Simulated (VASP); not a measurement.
# ZnBi3 (Pm-3m) in VASP: single point with PBE

Aim: the single point of ZnBi3 with PBE.

Everything below comes from runs of VASP 6.6.1. Logs are shortened: lines on timing, memory, paths and dates and some standing lists are left out, and cuts for length are marked.

### Step 1. The cell of the first run

It takes space group Pm-3m (No. 221, cubic). The conventional cell has a = 4.813 Å, b = 4.813 Å, c = 4.813 Å, α = 90.00°, β = 90.00°, γ = 90.00°. Around Zn (site symmetry m-3m) lie 12 Bi at 3.40 Å. Bi (site symmetry 4/mmm) has 4 Zn at 3.40 Å and 8 Bi at 3.40 Å as nearest neighbours.

The cell comes from a database or a generator and needn't be the stable form of this composition.

### Step 2. Single point, PBE (Cd replaced by Zn, lengths x 0.978, strained and moved within the space group)

Contents of INCAR:

```
PREC = Accurate
ENCUT = 520
EDIFF = 1E-6
ISMEAR = 0
SIGMA = 0.1
LREAL = F
LASPH = T
NELM = 100
ALGO = Normal
ISIF = 2
LWAVE = F
LCHARG = F
GGA = PE
NBANDS = 36
```

Contents of KPOINTS:

```
Automatic mesh
0
Gamma
  4 4 4
```

Contents of POSCAR:

```
ZnBi3
1.0
    4.8129018602      0.0000000000      0.0000000000
    0.0000000000      4.8129018602      0.0000000000
    0.0000000000      0.0000000000      4.8129018602
Zn Bi
1 3
Direct
    0.0000000000      0.0000000000      0.0000000000
    0.0000000000      0.5000000000      0.5000000000
    0.5000000000      0.0000000000      0.5000000000
    0.5000000000      0.5000000000      0.0000000000
```

Potentials or basis: VASP PAW PBE potentials, release 64 (Zn, Bi_d).

Command:

```console
> cat potpaw_PBE.64/Zn/POTCAR potpaw_PBE.64/Bi_d/POTCAR > POTCAR
> mpirun -np 1 vasp_std > vasp.out
```

OUTCAR:

```text
PREC = Accurate
   ENCUT = 520
   EDIFF = 1E-6
   ISMEAR = 0
   LREAL = F
   LASPH = T
   NELM = 100
   ISIF = 2
   GGA = PE

 ion  position               nearest neighbor table
   1  0.000  0.000  0.000-   2 3.40   3 3.40   4 3.40   2 3.40   3 3.40   2 3.40   4 3.40   2 3.40
                             3 3.40   4 3.40   3 3.40   4 3.40
   2  0.000  0.500  0.500-   1 3.40   3 3.40   4 3.40   1 3.40   4 3.40   1 3.40   3 3.40   1 3.40
                             3 3.40   4 3.40   4 3.40   3 3.40
   3  0.500  0.000  0.500-   1 3.40   2 3.40   4 3.40   1 3.40   4 3.40   2 3.40   4 3.40   4 3.40
                             1 3.40   2 3.40   1 3.40   2 3.40
   4  0.500  0.500  0.000-   1 3.40   2 3.40   3 3.40   2 3.40   3 3.40   1 3.40   3 3.40   3 3.40
                             1 3.40   2 3.40   2 3.40   1 3.40

  LATTYP: Found a simple cubic cell.
 ALAT       =     4.8129018602

  Lattice vectors:

 A1 = (   4.8129018602,   0.0000000000,   0.0000000000)
 A2 = (   0.0000000000,   4.8129018602,   0.0000000000)
 A3 = (   0.0000000000,   0.0000000000,   4.8129018602)

Analysis of symmetry for initial positions (statically):
=====================================================================
 Subroutine PRICEL returns:
 Original cell was already a primitive cell.

 Routine SETGRP: Setting up the symmetry group for a
 simple cubic supercell.

 Subroutine GETGRP returns: Found 48 space group operations
 (whereof 48 operations were pure point group operations)
 out of a pool of 48 trial point group operations.

The static configuration has the point symmetry O_h .

Analysis of symmetry for dynamics (positions and initial velocities):
=====================================================================
 Subroutine PRICEL returns:
 Original cell was already a primitive cell.

 Routine SETGRP: Setting up the symmetry group for a
 simple cubic supercell.

 Subroutine GETGRP returns: Found 48 space group operations
 (whereof 48 operations were pure point group operations)
 out of a pool of 48 trial point group operations.

The dynamic configuration has the point symmetry O_h .

 Subroutine INISYM returns: Found 48 space group operations
 (whereof 48 operations are pure point group operations),
 and found     1 'primitive' translations

----------------------------------------------------------------------------------------

                                     Primitive cell
[... 80 lines left out ...]
   EDIFF  = 0.1E-05   stopping-criterion for ELM
   LREAL  =      F    real-space projection
   EDIFFG = 0.1E-04   stopping-criterion for IOM
   NSW    =      0    number of steps for IOM
   IBRION =     -1    ionic relax: 0-MD 1-quasi-New 2-CG
   NFREE  =      0    steps in history (QN), initial steepest desc. (CG)
   ISIF   =      2    stress and relaxation
   ISYM   =      2    0-nonsym 1-usesym 2-fastsym
   POTIM  = 0.5000    time-step for ionic-motion
   TEBEG  =    0.0;   TEEND  =   0.0 temperature during run
   PSTRESS=    0.0 pullay stress
   NELECT =      57.0000    total number of electrons
   NUPDOWN=      -1.0000    fix difference up-down
   EMIN   =  10.00;   EMAX   =-10.00  energy-range for DOS
   EFERMI =   0.00;   METHOD = LEGACY
   ISMEAR =     0;   SIGMA  =   0.10  broadening in eV -4-tet -1-fermi 0-gaus
   EFERMI_NEDOS =   21; number of points for ismear=-14 and -15
   IALGO  =     38    algorithm
   IMIX   =      4    mixing-type and parameters
     AMIX     =   0.40;   BMIX     =  1.00
     AMIX_MAG =   1.60;   BMIX_MAG =  1.00
  volume/ion in A,a.u.               =      27.87       188.09
  Fermi-wavevector in a.u.,A,eV,Ry     =   1.309060  2.473764 23.315450  1.713637
  Thomas-Fermi vector in A             =   2.439684
   LORBIT       =      0    0 simple, 1 ext, 2 COOP (PROOUT), +10 PAW based schemes
   GGA     = PE    functional components
   LHFCALC =     F    Hartree Fock is set to
   AEXX    =    0.0000 exact exchange contribution
   IVDW    =     0    specifies the selected vdW correction
   LEPSILON=     F    determine dielectric tensor
   LRPA    =     F    only Hartree local field effects (RPA)
 non-spin polarized calculation
 Gauss-broadening in eV      SIGMA  =   0.10
  energy-cutoff  :      520.00
  volume of cell :      111.49
 maximum number of plane-waves:      3024
 NGX is ok and might be reduce to    36
   NGX = 17   NGY = 17   NGZ = 17

 number of electron      57.0000074 magnetization

 Free energy of the ion-electron system (eV)
  ---------------------------------------------------
  ext. energy  EPLUGINS =         0.00000000
  ---------------------------------------------------
  free energy    TOTEN  =       -11.85427982 eV

  energy without entropy =      -11.82977815  energy(sigma->0) =      -11.84202898

 E-fermi :   6.9051     XC(G=0): -10.3417

 val. band max:        6.7522773466   @ k =   0.2500   0.2500   0.2500
 cond. band min:       6.9483083080   @ k =   0.2500   0.0000   0.0000
 fundamental gap:      0.1960309614
 Fermi energy:         6.9051113932

 k-point     1 :       0.0000    0.0000    0.0000
  band No.  band energies     occupation
      1     -16.1699      2.00000
      2     -16.1699      2.00000
      3     -16.1699      2.00000
      4     -16.1392      2.00000
      5     -16.0632      2.00000
      6     -16.0632      2.00000
[... 379 lines left out ...]
     35      14.0514      0.00000
     36      14.0514      0.00000

------------------------ aborting loop because EDIFF is reached ----------------------------------------

  FORCE on cell =-STRESS in cart. coord.  units (eV):
  Direction    XX          YY          ZZ          XY          YZ          ZX
  --------------------------------------------------------------------------------------
  -------------------------------------------------------------------------------------
  Total        1.8633438      1.8633438      1.8633438     -0.0000000     -0.0000000      0.0000000
  in kB       26.7782725     26.7782725     26.7782725     -0.0000000     -0.0000000      0.0000000
  external PRESSURE =      26.7782725 kB  Pullay stress =       0.0000000 kB

 VOLUME and BASIS-vectors are now :
 -----------------------------------------------------------------------------
  energy-cutoff  :      520.00
  volume of cell :      111.49
      direct lattice vectors                 reciprocal lattice vectors
     4.812901860  0.000000000  0.000000000     0.207774858  0.000000000  0.000000000
     0.000000000  4.812901860  0.000000000     0.000000000  0.207774858  0.000000000
     0.000000000  0.000000000  4.812901860     0.000000000  0.000000000  0.207774858

 POSITION                                       TOTAL-FORCE (eV/Angst)
 -----------------------------------------------------------------------------------
      0.00000      0.00000      0.00000         0.000000      0.000000      0.000000
      0.00000      2.40645      2.40645         0.000000      0.000000      0.000000
      2.40645      0.00000      2.40645         0.000000      0.000000      0.000000
      2.40645      2.40645      0.00000         0.000000      0.000000      0.000000
 -----------------------------------------------------------------------------------
    total drift:                                0.000000      0.000000      0.000000

  FREE ENERGIE OF THE ION-ELECTRON SYSTEM (eV)
  ---------------------------------------------------
  free  energy   TOTEN  =       -11.8542798178 eV

  energy  without entropy=      -11.8297781497  energy(sigma->0) =      -11.84202898
```

OSZICAR:

```text
N       E                     dE             d eps       ncg     rms          rms(c)
DAV:   1     0.613842157049E+03    0.61384E+03   -0.29773E+04   720   0.203E+03
DAV:   2     0.556980357942E+02   -0.55814E+03   -0.55014E+03   720   0.535E+02
DAV:   3    -0.890488474937E+01   -0.64603E+02   -0.63559E+02   832   0.192E+02
DAV:   4    -0.117696390572E+02   -0.28648E+01   -0.28063E+01   820   0.410E+01
DAV:   5    -0.119055827638E+02   -0.13594E+00   -0.13588E+00   952   0.815E+00    0.143E+00
DAV:   6    -0.118572752711E+02    0.48307E-01   -0.28863E-01   896   0.533E+00    0.124E+00
DAV:   7    -0.118546120344E+02    0.26632E-02   -0.27787E-02   780   0.144E+00    0.570E-01
DAV:   8    -0.118541884765E+02    0.42356E-03   -0.53234E-03   808   0.626E-01    0.941E-02
DAV:   9    -0.118542807178E+02   -0.92241E-04   -0.61828E-04   784   0.236E-01    0.256E-02
DAV:  10    -0.118542812500E+02   -0.53219E-06   -0.63081E-05   892   0.712E-02    0.163E-02
DAV:  11    -0.118542798362E+02    0.14138E-05   -0.79661E-06   704   0.157E-02    0.253E-03
DAV:  12    -0.118542798178E+02    0.18363E-07   -0.11298E-06   468   0.837E-03
   1 F= -.11854280E+02 E0= -.11842029E+02  d E =-.245017E-01
```

It took 17 s on 1 thread of Intel Xeon 6975P-C (Granite Rapids), shared host; peak memory 0.21 GiB.

Results:

| Quantity | Value |
| --- | --- |
| Free energy | -11.8543 eV |
| Pressure | 2.7 GPa |
| Band gap on the k mesh | none (metal or under the smearing width) |

Caveat: spin-orbit coupling is left out, which moves the levels of the heavy elements.
